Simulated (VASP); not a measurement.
# TlBi2 (P6/mmm) in VASP: a series of runs, part 2 of 2

VASP 6.6.1. Earlier steps stand in the parts before.

### 4 Single point, r2SCAN

This run uses another cell than the first one, of 32.96 Å³/atom, 1.030 times its volume.

The input, POSCAR:

```
TlBi2
1.0
    5.7980388419      0.0000000000      0.0000000000
   -2.8990194210      5.0212489292      0.0000000000
    0.0000000000      0.0000000000      3.3962300808
Tl Bi
1 2
Direct
    0.0000000000      0.0000000000      0.0000000000
    0.6666666667      0.3333333333      0.5000000000
    0.3333333333      0.6666666667      0.5000000000
```

The input, INCAR.step1:

```
ALGO     = Normal         # electronic algorithm
EDIFF    = 1E-4           # SCF threshold, eV
ENCUT    = 520            # plane-wave cutoff, eV
GGA      = PE             # functional
ISMEAR   = 0              # smearing method
LASPH    = T              # aspherical terms in the spheres
LCHARG   = F              # write CHGCAR
LREAL    = F              # projectors in reciprocal space
LWAVE    = T              # write WAVECAR
NBANDS   = 28             # bands
NELM     = 100            # most SCF steps
PREC     = Accurate       # precision mode
SIGMA    = 0.1            # smearing width, eV
```

The input, INCAR.step2:

```
ALGO     = Normal         # electronic algorithm
EDIFF    = 1E-7           # SCF threshold, eV
ENCUT    = 520            # plane-wave cutoff, eV
ISIF     = 2              # what is computed and relaxed
ISMEAR   = 0              # smearing method
ISTART   = 1            
LASPH    = T              # aspherical terms in the spheres
LCHARG   = F              # write CHGCAR
LMIXTAU  = T            
LREAL    = F              # projectors in reciprocal space
LWAVE    = F              # write WAVECAR
METAGGA  = R2SCAN         # meta-GGA
NBANDS   = 28             # bands
NELM     = 100            # most SCF steps
PREC     = Accurate       # precision mode
SIGMA    = 0.1            # smearing width, eV
```

The input, KPOINTS:

```
k-points
0
Gamma
  9 9 12
```

Potentials or basis: VASP PAW PBE potentials, release 64 (Tl_d, Bi_d).

Started as:

```
$ cat potpaw_PBE.64/Tl_d/POTCAR potpaw_PBE.64/Bi_d/POTCAR > POTCAR
$ cp INCAR.step1 INCAR
$ mpirun -np 1 vasp_std > vasp.out
$ cp INCAR.step2 INCAR
$ mpirun -np 1 vasp_std > vasp.out
```

OUTCAR:

```text
EDIFF = 1E-7
   ENCUT = 520
   ISIF = 2
   ISMEAR = 0
   ISTART = 1
   LASPH = T
   LREAL = F
   METAGGA = R2SCAN
   NELM = 100
   PREC = Accurate

 ion  position               nearest neighbor table
   1  0.000  0.000  0.000-   2 3.75   3 3.75   2 3.75   3 3.75   2 3.75   2 3.75   3 3.75   3 3.75
                             2 3.75   2 3.75   3 3.75   3 3.75
   2  0.667  0.333  0.500-   3 3.35   3 3.35   3 3.35   1 3.75   1 3.75   1 3.75   1 3.75   1 3.75
                             1 3.75
   3  0.333  0.667  0.500-   2 3.35   2 3.35   2 3.35   1 3.75   1 3.75   1 3.75   1 3.75   1 3.75
                             1 3.75

  LATTYP: Found a hexagonal cell.
 ALAT       =     5.7980388419
 C/A-ratio  =     0.5857549722

  Lattice vectors:

 A1 = (   5.7980388419,   0.0000000000,   0.0000000000)
 A2 = (  -2.8990194210,   5.0212489292,   0.0000000000)
 A3 = (   0.0000000000,   0.0000000000,   3.3962300808)

Analysis of symmetry for initial positions (statically):
=====================================================================
 Subroutine PRICEL returns:
 Original cell was already a primitive cell.

 Routine SETGRP: Setting up the symmetry group for a
 hexagonal supercell.

 Subroutine GETGRP returns: Found 24 space group operations
 (whereof 24 operations were pure point group operations)
 out of a pool of 24 trial point group operations.

The static configuration has the point symmetry D_6h.

Analysis of symmetry for dynamics (positions and initial velocities):
=====================================================================
 Subroutine PRICEL returns:
 Original cell was already a primitive cell.

 Routine SETGRP: Setting up the symmetry group for a
 hexagonal supercell.

 Subroutine GETGRP returns: Found 24 space group operations
 (whereof 24 operations were pure point group operations)
 out of a pool of 24 trial point group operations.

The dynamic configuration has the point symmetry D_6h.

 Subroutine INISYM returns: Found 24 space group operations
 (whereof 24 operations are pure point group operations),
 and found     1 'primitive' translations

----------------------------------------------------------------------------------------

                                     Primitive cell

  volume of cell :      98.8758

  direct lattice vectors                    reciprocal lattice vectors
     5.798038842  0.000000000  0.000000000     0.172472111  0.099576820  0.000000000
    -2.899019421  5.021248929  0.000000000     0.000000000  0.199153640  0.000000000
     0.000000000  0.000000000  3.396230081     0.000000000  0.000000000  0.294444127

  length of vectors
     5.798038842  5.798038842  3.396230081     0.199153640  0.199153640  0.294444127

  position of ions in fractional coordinates (direct lattice)
     0.000000000  0.000000000  0.000000000
     0.666666667  0.333333333  0.500000000
     0.333333333  0.666666667  0.500000000

  ion indices of the primitive-cell ions
   primitive index   ion index
                 1           1
                 2           2
                 3           3

----------------------------------------------------------------------------------------

 KPOINTS: k-points

Automatic generation of k-mesh.
 Grid dimensions read from file:
 generate k-points for:    9    9   12

 Generating k-lattice:

  Cartesian coordinates                     Fractional coordinates (reciprocal lattice)
     0.019163568  0.011064091  0.000000000     0.111111111  0.000000000  0.000000000
     0.000000000  0.022128182  0.000000000     0.000000000  0.111111111  0.000000000
     0.000000000  0.000000000  0.024537011     0.000000000  0.000000000  0.083333333

  Length of vectors
     0.022128182  0.022128182  0.024537011

  Shift w.r.t. Gamma in fractional coordinates (k-lattice)
     0.000000000  0.000000000  0.000000000

 Subroutine IBZKPT returns following result:
 ===========================================

 Found     84 irreducible k-points:

 Following reciprocal coordinates:
            Coordinates               Weight
  0.000000  0.000000  0.000000      1.000000
  0.111111 -0.000000  0.000000      6.000000
  0.222222 -0.000000  0.000000      6.000000
  0.333333 -0.000000  0.000000      6.000000
  0.444444 -0.000000  0.000000      6.000000
  0.111111  0.111111  0.000000      6.000000
[... 16 lines left out ...]
  0.333333  0.222222  0.083333     24.000000
  0.333333  0.333333  0.083333      4.000000
 [... further k-points ...]
   k-points           NKPTS =     84   k-points in BZ     NKDIM =     84   number of bands    NBANDS=     28
   number of dos      NEDOS =    301   number of ions     NIONS =      3
   total plane-waves  NPLWV =  64512
   dimension x,y,z NGX =    48 NGY =   48 NGZ =   28
   dimension x,y,z NGXF=    96 NGYF=   96 NGZF=   56
   ions per type =               1   2
   NGX,Y,Z   is equivalent  to a cutoff of  13.76, 13.76, 13.71 a.u.
   NGXF,Y,Z  is equivalent  to a cutoff of  27.53, 27.53, 27.41 a.u.
 SYSTEM =  unknown system
   PREC   = accura    normal or accurate (medium, high low for compatibility)
   ISTART =      1    job   : 0-new  1-cont  2-samecut
   ICHARG =      0    charge: 1-file 2-atom 10-const
   ISPIN  =      1    spin polarized calculation?
   LNONCOLLINEAR =      F non collinear calculations
   LSORBIT =      F    spin-orbit coupling
   LASPH  =      T    aspherical Exc in radial PAW
   ENCUT  =  520.0 eV  38.22 Ry    6.18 a.u.  10.78 10.78  6.31*2*pi/ulx,y,z
   NELM   =    100;   NELMIN=  2; NELMDL=  0     # of ELM steps
   EDIFF  = 0.1E-06   stopping-criterion for ELM
   LREAL  =      F    real-space projection
   EDIFFG = 0.1E-05   stopping-criterion for IOM
   NSW    =      0    number of steps for IOM
   IBRION =     -1    ionic relax: 0-MD 1-quasi-New 2-CG
   NFREE  =      0    steps in history (QN), initial steepest desc. (CG)
   ISIF   =      2    stress and relaxation
   ISYM   =      2    0-nonsym 1-usesym 2-fastsym
   POTIM  = 0.5000    time-step for ionic-motion
   TEBEG  =    0.0;   TEEND  =   0.0 temperature during run
   PSTRESS=    0.0 pullay stress
   NELECT =      43.0000    total number of electrons
   NUPDOWN=      -1.0000    fix difference up-down
   EMIN   =  10.00;   EMAX   =-10.00  energy-range for DOS
   EFERMI =   0.00;   METHOD = LEGACY
   ISMEAR =     0;   SIGMA  =   0.10  broadening in eV -4-tet -1-fermi 0-gaus
   EFERMI_NEDOS =   21; number of points for ismear=-14 and -15
   IALGO  =     38    algorithm
   IMIX   =      4    mixing-type and parameters
     AMIX     =   0.40;   BMIX     =  1.00
     AMIX_MAG =   1.60;   BMIX_MAG =  1.00
  volume/ion in A,a.u.               =      32.96       222.42
  Fermi-wavevector in a.u.,A,eV,Ry     =   1.240322  2.343868 20.931173  1.538398
  Thomas-Fermi vector in A             =   2.374767
   LORBIT       =      0    0 simple, 1 ext, 2 COOP (PROOUT), +10 PAW based schemes
   METAGGA = R2SCAN    functional components
   LHFCALC =     F    Hartree Fock is set to
   AEXX    =    0.0000 exact exchange contribution
   IVDW    =     0    specifies the selected vdW correction
   LEPSILON=     F    determine dielectric tensor
   LRPA    =     F    only Hartree local field effects (RPA)
 non-spin polarized calculation
 Gauss-broadening in eV      SIGMA  =   0.10
  energy-cutoff  :      520.00
  volume of cell :       98.88
 maximum number of plane-waves:      2713
 NGX is ok and might be reduce to    48
   NGX = 21   NGY = 21   NGZ = 13

 number of electron      42.9999991 magnetization

 Free energy of the ion-electron system (eV)
  ---------------------------------------------------
  ext. energy  EPLUGINS =         0.00000000
  ---------------------------------------------------
  free energy    TOTEN  =      -170.11468046 eV

  energy without entropy =     -170.10708357  energy(sigma->0) =     -170.11088201

 E-fermi :   6.5362     XC(G=0): -10.4774

 val. band max:        6.5338804469   @ k =   0.4444  -0.0000   0.2500
 cond. band min:       6.5783238124   @ k =   0.2222   0.1111   0.1667
 fundamental gap:      0.0444433655
 Fermi energy:         6.5361703720

 k-point     1 :       0.0000    0.0000    0.0000
  band No.  band energies     occupation
      1     -17.1590      2.00000
      2     -17.0660      2.00000
      3     -17.0617      2.00000
      4     -17.0617      2.00000
      5     -16.9920      2.00000
      6     -16.9920      2.00000
[... 733 lines left out ...]
     27      12.5116      0.00000
     28      14.4681      0.00000

 [... further k-points ...]

------------------------ aborting loop because EDIFF is reached ----------------------------------------

  FORCE on cell =-STRESS in cart. coord.  units (eV):
  Direction    XX          YY          ZZ          XY          YZ          ZX
  --------------------------------------------------------------------------------------
  -------------------------------------------------------------------------------------
  Total       -0.7591659     -0.7591659     -0.7553590      0.0000000      0.0000000     -0.0000000
  in kB      -12.3014789    -12.3014789    -12.2397920      0.0000000      0.0000000     -0.0000000
  external PRESSURE =     -12.2809166 kB  Pullay stress =       0.0000000 kB

 VOLUME and BASIS-vectors are now :
 -----------------------------------------------------------------------------
  energy-cutoff  :      520.00
  volume of cell :       98.88
      direct lattice vectors                 reciprocal lattice vectors
     5.798038842  0.000000000  0.000000000     0.172472111  0.099576820  0.000000000
    -2.899019421  5.021248929  0.000000000     0.000000000  0.199153640  0.000000000
     0.000000000  0.000000000  3.396230081     0.000000000  0.000000000  0.294444127

 POSITION                                       TOTAL-FORCE (eV/Angst)
 -----------------------------------------------------------------------------------
      0.00000      0.00000      0.00000        -0.000000      0.000000      0.000000
      2.89902      1.67375      1.69812        -0.000000      0.000000      0.000000
     -0.00000      3.34750      1.69812         0.000000     -0.000000      0.000000
 -----------------------------------------------------------------------------------
    total drift:                               -0.000000      0.000000     -0.000000

  FREE ENERGIE OF THE ION-ELECTRON SYSTEM (eV)
  ---------------------------------------------------
  free  energy   TOTEN  =      -170.1146804568 eV

  energy  without entropy=     -170.1070835683  energy(sigma->0) =     -170.11088201
```

Wall time 12 min (1 thread of AMD EPYC 9R45 (Zen 5), shared host); peak memory 0.37 GiB.

What came out:

```
Free energy            : -170.1147 eV
Pressure               : -1.2 GPa
Band gap on the k mesh : none (metal or under the smearing width)
```

Caveat: the PAW data sets were made with another functional, which shifts forces and pressure a little; spin-orbit coupling is left out, which moves the levels of the heavy elements.
